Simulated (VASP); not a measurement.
# Bi2Te3 (Tellurobismuthite): gap against volume and shear, part 3 of 4

Aim: follow the gap and pressure of Bi2Te3 (Tellurobismuthite) through compression, expansion and shear. All runs use PBEsol. Left out of this account: 1 further run (self-consistent run: a reference on another mesh). The start is a cell from a database of measured crystal structures.

VASP 6.6.1; PBEsol; plane waves and PAW (Bi_d, Te).

Still holding for the runs below: Spin-orbit coupling is off here; with elements this heavy it splits and shifts levels by tenths of an eV or more.

So far, least gap on mesh and path (eV): step 2 (bands, cell as listed) 0.225; step 3 (cell volume +4.0 %) 0.247; step 4 (cell volume +8.0 %) 0.266.

**5. Bands, sheared, principal strains -1.7, -0.2, +1.9 %**

The cell is sheared at fixed volume, which lowers its symmetry.

Contents of INCAR:

```
SYSTEM = Bi2Te3
PREC = Accurate
ENCUT = 400
EDIFF = 1E-06
NELM = 100
ISMEAR = -1
SIGMA = 0.05
LREAL = .FALSE.
ALGO = Normal
GGA = PS
NBANDS = 39
LORBIT = 11
LWAVE = .FALSE.
LCHARG = .FALSE.
KPAR = 4
```

Contents of POSCAR:

```
Bi2Te3
1.0
   -4.3764240000     -0.0482470000     -0.0316230000
    2.1464290000     -3.8246710000      0.0211830000
    2.2754350000      1.2926790000     10.0702560000
Bi Te
2 3
Direct
    0.8000000000      0.4000000000      0.2000000000
    0.2000000000      0.6000000000      0.8000000000
    0.0000000000      0.0000000000      0.0000000000
    0.4190000000      0.2095000000      0.6285000000
    0.5810000000      0.7905000000      0.3715000000
```

Contents of KPOINTS:

```
Automatic mesh
0
Gamma
8 8 8
0 0 0
```

Contents of KPOINTS_OPT:

```
Line mode
16
Line-mode
Reciprocal
  0.00000000   0.00000000  -0.50000000 X
  0.00000000   0.00000000   0.00000000 GAMMA

  0.00000000   0.00000000   0.00000000 GAMMA
 -0.50000000   0.00000000   0.50000000 Y

 -0.50000000   0.00000000   0.00000000 L
  0.00000000   0.00000000   0.00000000 GAMMA

  0.00000000   0.00000000   0.00000000 GAMMA
  0.00000000   0.50000000   0.00000000 Z

  0.00000000   0.50000000  -0.50000000 N
  0.00000000   0.00000000   0.00000000 GAMMA

  0.00000000   0.00000000   0.00000000 GAMMA
 -0.50000000   0.50000000   0.50000000 M

 -0.50000000   0.50000000   0.00000000 R
  0.00000000   0.00000000   0.00000000 GAMMA
```

The projector-augmented-wave data sets are Bi_d and Te (PBE family, release 64).

On the command line:

```
> mpirun -np 4 vasp_std
```

Output:

```text
[... set-up lines as in an earlier step ...]
 entering main loop
       N       E                     dE             d eps       ncg     rms          rms(c)
DAV:   1     0.392686985318E+03    0.39269E+03   -0.18252E+04 20344   0.982E+02
DAV:   2     0.214996186004E+02   -0.37119E+03   -0.35188E+03 21263   0.289E+02
DAV:   3    -0.188616432156E+02   -0.40361E+02   -0.39263E+02 25248   0.111E+02
DAV:   4    -0.204743885066E+02   -0.16127E+01   -0.16070E+01 24119   0.246E+01
DAV:   5    -0.205559169527E+02   -0.81528E-01   -0.81523E-01 29419   0.513E+00    0.783E+00
DAV:   6    -0.202863136363E+02    0.26960E+00   -0.25179E-01 28608   0.379E+00    0.543E+00
DAV:   7    -0.202856303127E+02    0.68332E-03   -0.16522E-01 25392   0.160E+00    0.106E+00
DAV:   8    -0.202840601560E+02    0.15702E-02   -0.24713E-02 23468   0.782E-01    0.485E-01
DAV:   9    -0.202836750491E+02    0.38511E-03   -0.24410E-03 26015   0.287E-01    0.306E-01
DAV:  10    -0.202837843811E+02   -0.10933E-03   -0.68162E-04 23276   0.115E-01    0.506E-02
DAV:  11    -0.202837855286E+02   -0.11475E-05   -0.28618E-05 23564   0.305E-02    0.237E-02
DAV:  12    -0.202837873500E+02   -0.18214E-05   -0.13749E-05 23302   0.135E-02    0.150E-02
DAV:  13    -0.202837871355E+02    0.21447E-06   -0.11358E-06 17852   0.545E-03
   1 F= -.20283787E+02 E0= -.20283621E+02  d E =-.332710E-03
 Start KPOINTS_OPT (optional k-point list driver)
k-point batch [1-112\112]
       N       E                     dE             ncg
DAV:   1     0.235600359477E+05   -0.45377E+05     8752
DAV:   2    -0.179659050422E+05   -0.41526E+05     9115
DAV:   3    -0.226682432054E+05   -0.47023E+04    10790
DAV:   4    -0.228602210801E+05   -0.19198E+03    10332
DAV:   5    -0.228698124168E+05   -0.95913E+01    12649
DAV:   6    -0.228699334119E+05   -0.12100E+00    11516
DAV:   7    -0.228699365571E+05   -0.31452E-02    12631
DAV:   8    -0.228699366008E+05   -0.43723E-04    10339
DAV:   9    -0.228699366024E+05   -0.15559E-05     6319
DAV:  10    -0.228699366029E+05   -0.57081E-06     6615
```

It took 2.7 min on 4 MPI ranks of Intel Xeon 6975P-C (Granite Rapids), shared host; peak memory 5.6 GiB.

Parts of OUTCAR (step 5):

```text
   k-points           NKPTS =    260   k-points in BZ     NKDIM =    260   number of bands    NBANDS=     39

   ENCUT  =  400.0 eV  29.40 Ry    5.42 a.u.   7.14  7.15 16.97*2*pi/ulx,y,z

   NELECT =      48.0000    total number of electrons

 E-fermi :   6.1202

 k-point     1 :       0.0000    0.0000    0.0000
  band No.  band energies     occupation
    ...
     20       4.3749      2.00000
     21       4.3964      2.00000
     22       5.1164      2.00000
     23       5.2028      2.00000
     24       6.0399      1.66561
     25       6.1884      0.40674
     26       6.6033      0.00013
     27       6.7145      0.00001
     28       7.9070      0.00000
     29       8.1733      0.00000
    ...

  Total       -0.2400925     -1.1192560     -0.4602404     -0.3318298     -0.2764506     -0.1968710
  in kB       -2.2713578    -10.5885455     -4.3540315     -3.1392238     -2.6153173     -1.8624667
  external PRESSURE =      -5.7379783 kB  Pullay stress =       0.0000000 kB

 POSITION                                       TOTAL-FORCE (eV/Angst)
 -----------------------------------------------------------------------------------
     -2.18748     -1.30993      1.99723         0.008481      0.012592      0.040996
      2.23292     -1.27031      8.06259        -0.008481     -0.012592     -0.040996
      0.00000      0.00000      0.00000         0.000000      0.000000     -0.000000
      0.04607     -0.00904      6.32034         0.022493      0.031436      0.066308
     -0.00063     -2.57120      3.73947        -0.022493     -0.031436     -0.066308
 -----------------------------------------------------------------------------------
    total drift:                               -0.000000     -0.000000     -0.000000

  FREE ENERGIE OF THE ION-ELECTRON SYSTEM (eV)
  ---------------------------------------------------
  free  energy   TOTEN  =       -20.2837871355 eV

  energy  without entropy=      -20.2834544256  energy(sigma->0) =      -20.28362078

[... 1 part as in an earlier step ...]

[... 14 further parts left out ...]
```

The path and its labels are those of the sheared lattice, so a letter need not mean the same point as in the unstrained cell.

Numbers from this step:

| Property | Result |
| --- | --- |
| irreducible k-points | 260 |
| symmetry operations | 2 |
| free energy (TOTEN) | -20.28 eV |
| energy at zero smearing | -20.28 eV |
| Fermi energy | 6.120 eV |
| pressure | -0.5738 GPa |
| least gap on mesh and path | 0.1485 eV |
| least direct gap on mesh and path | 0.1485 eV |

Electronic bands along the path, in eV, zero at the valence-band top; v1 is the highest filled band, c1 the lowest empty one:

| point | v4 | v3 | v2 | v1 | c1 | c2 | c3 | c4 |
| --- | --- | --- | --- | --- | --- | --- | --- | --- |
| X | -1.36 | -1.25 | -1.11 | -0.45 | 0.74 | 1.10 | 1.17 | 1.52 |
| 0.47 of the way | -1.49 | -1.08 | -0.97 | -0.31 | 0.52 | 0.81 | 0.91 | 1.71 |
| Γ | -1.64 | -0.92 | -0.84 | 0.00 | 0.15 | 0.56 | 0.67 | 1.87 |
| 0.53 of the way | -2.15 | -0.92 | -0.82 | -0.59 | 1.05 | 1.42 | 1.50 | 2.51 |
| Y | -2.86 | -2.35 | -0.84 | -0.42 | 0.60 | 1.12 | 2.79 | 2.92 |
| jump to L | -1.97 | -1.77 | -1.50 | -0.80 | 0.98 | 1.55 | 2.13 | 2.71 |
| 0.53 of the way | -1.68 | -1.29 | -1.20 | -1.08 | 1.47 | 1.68 | 1.82 | 2.29 |
| Γ | -1.64 | -0.92 | -0.84 | 0.00 | 0.15 | 0.56 | 0.67 | 1.87 |
| 0.47 of the way | -1.89 | -0.96 | -0.80 | -0.54 | 1.08 | 1.37 | 1.56 | 2.36 |
| Z | -2.86 | -2.37 | -0.84 | -0.39 | 0.61 | 1.14 | 2.80 | 2.86 |
| jump to N | -1.96 | -1.74 | -1.49 | -0.84 | 0.93 | 1.56 | 2.14 | 2.68 |
| 0.47 of the way | -1.89 | -1.42 | -1.36 | -1.26 | 1.59 | 1.81 | 2.21 | 2.48 |
| Γ | -1.64 | -0.92 | -0.84 | 0.00 | 0.15 | 0.56 | 0.67 | 1.87 |
| 0.53 of the way | -1.93 | -1.47 | -1.41 | -1.37 | 1.46 | 1.77 | 2.14 | 2.40 |
| M | -2.08 | -1.83 | -1.67 | -0.89 | 0.89 | 1.39 | 2.03 | 2.50 |
| jump to R | -3.06 | -2.39 | -0.98 | -0.57 | 0.39 | 0.96 | 2.70 | 2.82 |
| 0.53 of the way | -1.99 | -1.08 | -0.84 | -0.52 | 0.93 | 1.36 | 1.47 | 2.29 |
| Γ | -1.64 | -0.92 | -0.84 | 0.00 | 0.15 | 0.56 | 0.67 | 1.87 |

Of the projections kept (Bi, Te), the largest for each band there; the rest of the weight can lie on other orbitals:

| point | v4 | v3 | v2 | v1 | c1 | c2 | c3 | c4 |
| --- | --- | --- | --- | --- | --- | --- | --- | --- |
| X | Te 0.60 | Te 0.94 | Te 0.94 | Te 0.56 | Te 0.64 | Bi 0.56 | Bi 0.57 | Bi 0.63 |
| Γ | Te 0.72 | Te 0.93 | Te 0.93 | Te 0.77 | Bi 0.68 | Bi 0.71 | Bi 0.71 | Te 0.52 |
| Y | Te 0.66 | Te 0.85 | Te 0.93 | Te 0.81 | Bi 0.65 | Bi 0.65 | Te 0.66 | Te 0.61 |
| L | Te 0.79 | Te 0.56 | Te 0.95 | Te 0.86 | Bi 0.62 | Te 0.56 | Te 0.52 | Bi 0.54 |
| Γ | Te 0.72 | Te 0.93 | Te 0.93 | Te 0.77 | Bi 0.68 | Bi 0.71 | Bi 0.71 | Te 0.52 |
| Z | Te 0.66 | Te 0.85 | Te 0.93 | Te 0.81 | Bi 0.65 | Bi 0.65 | Te 0.66 | Te 0.61 |

Force by atom:

| atom | x (eV/Å) | y (eV/Å) | z (eV/Å) | size |
| --- | --- | --- | --- | --- |
| Bi1 | 0.0085 | 0.0126 | 0.0410 | 0.0437 |
| Bi2 | -0.0085 | -0.0126 | -0.0410 | 0.0437 |
| Te3 | 0.0000 | 0.0000 | 0.0000 | 0.0000 |
| Te4 | 0.0225 | 0.0314 | 0.0663 | 0.0768 |
| Te5 | -0.0225 | -0.0314 | -0.0663 | 0.0768 |

The gap is 0.15 eV, direct at Γ. That is -0.08 eV from the cell as listed. The pressure is -0.57 GPa, and the symmetry operations fall from 12 to 2.

**6. Bands, volume times 0.96**

The cell is compressed evenly, with fractional positions held.

INCAR is that of step 5.

POSCAR, as its differences from that of step 5:

```diff
@@ -2,5 +2,5 @@
 1.0
-   -4.3764240000     -0.0482470000     -0.0316230000
-    2.1464290000     -3.8246710000      0.0211830000
-    2.2754350000      1.2926790000     10.0702560000
+   -4.3267224632      0.0000000000      0.0000000000
+    2.1633612316     -3.7470515683      0.0000000000
+    2.1633612316      1.2490171894     10.0282759508
 Bi Te
```

KPOINTS is that of step 5.

Contents of KPOINTS_OPT:

```
Line mode
16
Line-mode
Reciprocal
  0.00000000   0.00000000   0.00000000 GAMMA
  0.00000000  -0.50000000   0.00000000 L

  0.00000000  -0.50000000   0.00000000 L
 -0.35401678  -0.32299161   0.17700839 B1

 -0.32299161  -0.32299161  -0.17700839 B
  0.00000000   0.00000000  -0.50000000 Z

  0.00000000   0.00000000  -0.50000000 Z
  0.00000000   0.00000000   0.00000000 GAMMA

  0.00000000   0.00000000   0.00000000 GAMMA
 -0.33850420  -0.33850420   0.33850420 X

 -0.33850420  -0.32299161   0.00000000 Q
 -0.50000000   0.00000000   0.00000000 F

 -0.50000000   0.00000000   0.00000000 F
 -0.48448741   0.00000000  -0.17700839 P1

 -0.48448741   0.00000000  -0.17700839 P1
  0.00000000   0.00000000  -0.50000000 Z

  0.00000000  -0.50000000   0.00000000 L
  0.00000000  -0.48448741  -0.33850420 P
```

On the command line:

```
> mpirun -np 4 vasp_std
```

Output:

```text
[... set-up lines as in an earlier step ...]
 entering main loop
       N       E                     dE             d eps       ncg     rms          rms(c)
DAV:   1     0.397697363481E+03    0.39770E+03   -0.18304E+04  5070   0.996E+02
DAV:   2     0.226707169991E+02   -0.37503E+03   -0.35478E+03  5224   0.293E+02
DAV:   3    -0.187495578928E+02   -0.41420E+02   -0.40113E+02  6366   0.112E+02
DAV:   4    -0.204319266963E+02   -0.16824E+01   -0.16752E+01  6012   0.248E+01
DAV:   5    -0.205154652921E+02   -0.83539E-01   -0.83530E-01  7461   0.519E+00    0.851E+00
DAV:   6    -0.202728911987E+02    0.24257E+00   -0.22797E-01  7067   0.361E+00    0.586E+00
DAV:   7    -0.202717644452E+02    0.11268E-02   -0.17258E-01  6431   0.169E+00    0.807E-01
DAV:   8    -0.202683024827E+02    0.34620E-02   -0.26578E-02  5891   0.864E-01    0.505E-01
DAV:   9    -0.202678523495E+02    0.45013E-03   -0.31996E-03  6289   0.301E-01    0.346E-01
DAV:  10    -0.202679507128E+02   -0.98363E-04   -0.66080E-04  5735   0.116E-01    0.606E-02
DAV:  11    -0.202679428573E+02    0.78554E-05   -0.39819E-05  6338   0.395E-02    0.261E-02
DAV:  12    -0.202679452652E+02   -0.24079E-05   -0.23845E-05  6006   0.160E-02    0.191E-02
DAV:  13    -0.202679445343E+02    0.73090E-06   -0.16410E-06  4841   0.607E-03
   1 F= -.20267945E+02 E0= -.20267832E+02  d E =-.225550E-03
 Start KPOINTS_OPT (optional k-point list driver)
k-point batch [1-65\144]
       N       E                     dE             ncg
DAV:   1     0.782453070759E+04   -0.34536E+05     5078
DAV:   2    -0.165920471899E+05   -0.24417E+05     5299
DAV:   3    -0.193517450857E+05   -0.27597E+04     6233
DAV:   4    -0.194657710934E+05   -0.11403E+03     5979
DAV:   5    -0.194713806218E+05   -0.56095E+01     7401
DAV:   6    -0.194714503304E+05   -0.69709E-01     6593
DAV:   7    -0.194714524598E+05   -0.21294E-02     7429
DAV:   8    -0.194714524854E+05   -0.25619E-04     5993
DAV:   9    -0.194714524863E+05   -0.87944E-06     3763
[...]
k-point batch [131-144\144]
       N       E                     dE             ncg
DAV:   1     0.544574830360E+05   -0.15360E+05     1100
DAV:   2     0.491799208946E+05   -0.52776E+04     1164
DAV:   3     0.486201556257E+05   -0.55977E+03     1364
DAV:   4     0.485988146740E+05   -0.21341E+02     1296
DAV:   5     0.485976690471E+05   -0.11456E+01     1627
DAV:   6     0.485976518284E+05   -0.17219E-01     1396
DAV:   7     0.485976513697E+05   -0.45876E-03     1651
DAV:   8     0.485976513633E+05   -0.63509E-05     1230
DAV:   9     0.485976513631E+05   -0.22154E-06      827
```

Elapsed: 59 s, on 4 MPI ranks; peak memory 1.9 GiB; 3.8 min of CPU time.

Parts of OUTCAR (step 6):

```text
   ENCUT  =  400.0 eV  29.40 Ry    5.42 a.u.   7.06  7.06 16.85*2*pi/ulx,y,z

   NELECT =      48.0000    total number of electrons

 E-fermi :   6.7324

 k-point     1 :       0.0000    0.0000    0.0000
  band No.  band energies     occupation
    ...
     20       4.7896      2.00000
     21       4.7896      2.00000
     22       5.6675      2.00000
     23       5.6675      2.00000
     24       6.6314      1.76576
     25       6.8296      0.25038
     26       7.1876      0.00022
     27       7.1876      0.00022
     28       8.5302      0.00000
     29       8.7357      0.00000
    ...

  Total        1.7632762      1.7632762      1.5922609      0.0000000     -0.0000000      0.0000000
  in kB       17.3762458     17.3762458     15.6909710      0.0000000     -0.0000000      0.0000000
  external PRESSURE =      16.8144875 kB  Pullay stress =       0.0000000 kB

 POSITION                                       TOTAL-FORCE (eV/Angst)
 -----------------------------------------------------------------------------------
     -2.16336     -1.24902      2.00566         0.000000      0.000000     -0.068380
      2.16336     -1.24902      8.02262        -0.000000     -0.000000      0.068380
      0.00000      0.00000      0.00000         0.000000      0.000000     -0.000000
      0.00000     -0.00000      6.30277         0.000000      0.000000     -0.163993
     -0.00000     -2.49803      3.72550        -0.000000     -0.000000      0.163993
 -----------------------------------------------------------------------------------
    total drift:                               -0.000000     -0.000000     -0.000000

  FREE ENERGIE OF THE ION-ELECTRON SYSTEM (eV)
  ---------------------------------------------------
  free  energy   TOTEN  =       -20.2679445343 eV

  energy  without entropy=      -20.2677189848  energy(sigma->0) =      -20.26783176

[... 2 parts as in an earlier step ...]

[... 14 further parts left out ...]
```

This step gave:

```
irreducible k-points              : 65
symmetry operations               : 12
free energy (TOTEN)               : -20.27 eV
energy at zero smearing           : -20.27 eV
Fermi energy                      : 6.732 eV
pressure                          : 1.681 GPa
least gap on mesh and path        : 0.1982 eV
least direct gap on mesh and path : 0.1982 eV
```

The electronic bands at the labelled points (eV, zero at the valence-band top; v1 is the highest filled band, c1 the lowest empty one):

| point | v4 | v3 | v2 | v1 | c1 | c2 | c3 | c4 |
| --- | --- | --- | --- | --- | --- | --- | --- | --- |
| Γ | -1.84 | -0.96 | -0.96 | 0.00 | 0.20 | 0.56 | 0.56 | 1.90 |
| 0.47 of the way | -2.05 | -1.10 | -0.93 | -0.62 | 0.96 | 1.36 | 1.46 | 2.43 |
| L | -3.13 | -2.63 | -1.02 | -0.56 | 0.47 | 0.98 | 2.64 | 2.79 |
| 0.47 of the way | -2.59 | -2.33 | -2.02 | -1.68 | 2.10 | 2.13 | 2.78 | 2.90 |
| B1 | -2.75 | -2.12 | -1.08 | -0.86 | 1.15 | 1.40 | 2.58 | 3.30 |
| jump to B | -2.75 | -2.12 | -1.08 | -0.86 | 1.15 | 1.40 | 2.58 | 3.30 |
| 0.53 of the way | -1.90 | -1.63 | -1.31 | -1.28 | 1.48 | 2.03 | 2.13 | 2.17 |
| Z | -1.54 | -1.28 | -1.28 | -0.46 | 0.77 | 1.08 | 1.08 | 1.60 |
| 0.47 of the way | -1.68 | -1.11 | -1.11 | -0.31 | 0.56 | 0.80 | 0.80 | 1.79 |
| Γ | -1.84 | -0.96 | -0.96 | 0.00 | 0.20 | 0.56 | 0.56 | 1.90 |
| 0.47 of the way | -2.56 | -0.86 | -0.78 | -0.49 | 0.73 | 1.22 | 1.31 | 2.69 |
| X | -3.19 | -1.77 | -1.52 | -0.71 | 1.01 | 2.02 | 2.06 | 3.73 |
| jump to Q | -3.19 | -1.77 | -1.52 | -0.71 | 1.01 | 2.02 | 2.06 | 3.73 |
| 0.47 of the way | -3.40 | -1.04 | -0.64 | -0.63 | 0.77 | 0.83 | 1.19 | 3.21 |
| F | -2.15 | -1.94 | -1.70 | -1.05 | 0.74 | 1.41 | 2.06 | 2.66 |
| 0.47 of the way | -2.34 | -1.75 | -1.65 | -1.13 | 0.82 | 1.37 | 1.94 | 2.58 |
| P1 | -2.64 | -1.50 | -1.43 | -1.35 | 1.09 | 1.23 | 1.66 | 2.48 |
| 0.47 of the way | -2.43 | -1.49 | -1.04 | -0.64 | 0.97 | 1.15 | 1.92 | 2.64 |
| Z | -1.54 | -1.28 | -1.28 | -0.46 | 0.77 | 1.08 | 1.08 | 1.60 |
| jump to L | -3.13 | -2.63 | -1.02 | -0.56 | 0.47 | 0.98 | 2.64 | 2.79 |
| 0.47 of the way | -2.99 | -2.17 | -1.16 | -0.84 | 0.75 | 1.17 | 2.09 | 2.54 |
| P | -2.64 | -1.50 | -1.43 | -1.35 | 1.09 | 1.23 | 1.66 | 2.48 |

Of the projections kept (Bi, Te), the largest for each band there; the rest of the weight can lie on other orbitals:

| point | v4 | v3 | v2 | v1 | c1 | c2 | c3 | c4 |
| --- | --- | --- | --- | --- | --- | --- | --- | --- |
| Γ | Te 0.72 | Te 0.93 | Te 0.93 | Te 0.76 | Bi 0.66 | Bi 0.71 | Bi 0.71 | Te 0.54 |
| L | Te 0.65 | Te 0.84 | Te 0.93 | Te 0.80 | Bi 0.64 | Bi 0.64 | Te 0.69 | Te 0.61 |
| B1 | Te 0.53 | Te 0.85 | Te 0.87 | Te 0.77 | Bi 0.53 | Bi 0.60 | Te 0.58 | Bi 0.52 |
| B | Te 0.53 | Te 0.85 | Te 0.87 | Te 0.77 | Bi 0.53 | Bi 0.60 | Te 0.58 | Bi 0.52 |
| Z | Te 0.59 | Te 0.94 | Te 0.94 | Te 0.57 | Te 0.65 | Bi 0.57 | Bi 0.57 | Bi 0.64 |
| Γ | Te 0.72 | Te 0.93 | Te 0.93 | Te 0.76 | Bi 0.66 | Bi 0.71 | Bi 0.71 | Te 0.54 |

Force by atom:

| atom | x (eV/Å) | y (eV/Å) | z (eV/Å) | size |
| --- | --- | --- | --- | --- |
| Bi1 | 0.000 | 0.000 | -0.068 | 0.068 |
| Bi2 | 0.000 | 0.000 | 0.068 | 0.068 |
| Te3 | 0.000 | 0.000 | 0.000 | 0.000 |
| Te4 | 0.000 | 0.000 | -0.164 | 0.164 |
| Te5 | 0.000 | 0.000 | 0.164 | 0.164 |

The gap is 0.20 eV, direct at Γ. That is -0.03 eV from the cell as listed. The pressure is 1.68 GPa.

(Part 3 of 4 ends here.)

[Lines on the potential files, build, host, timing and source positions are cut from VASP's logs without a mark.]

[Logs are printed without paths, hosts, clocks, repeated set-up lines and the standing remarks that a program may print on its own settings, such as how far it seeks lower states.]

[Hosts, paths, dates, database ids (printed as entryN), source tags and the programs' standing remarks are cut or masked in the printed files.]

[A measured line is paired with the nearest computed mode of its activity, which favours agreement.]

[In band tables of VASP the shares of atoms and orbitals are scaled to a sum of 1 inside the atoms' spheres.]
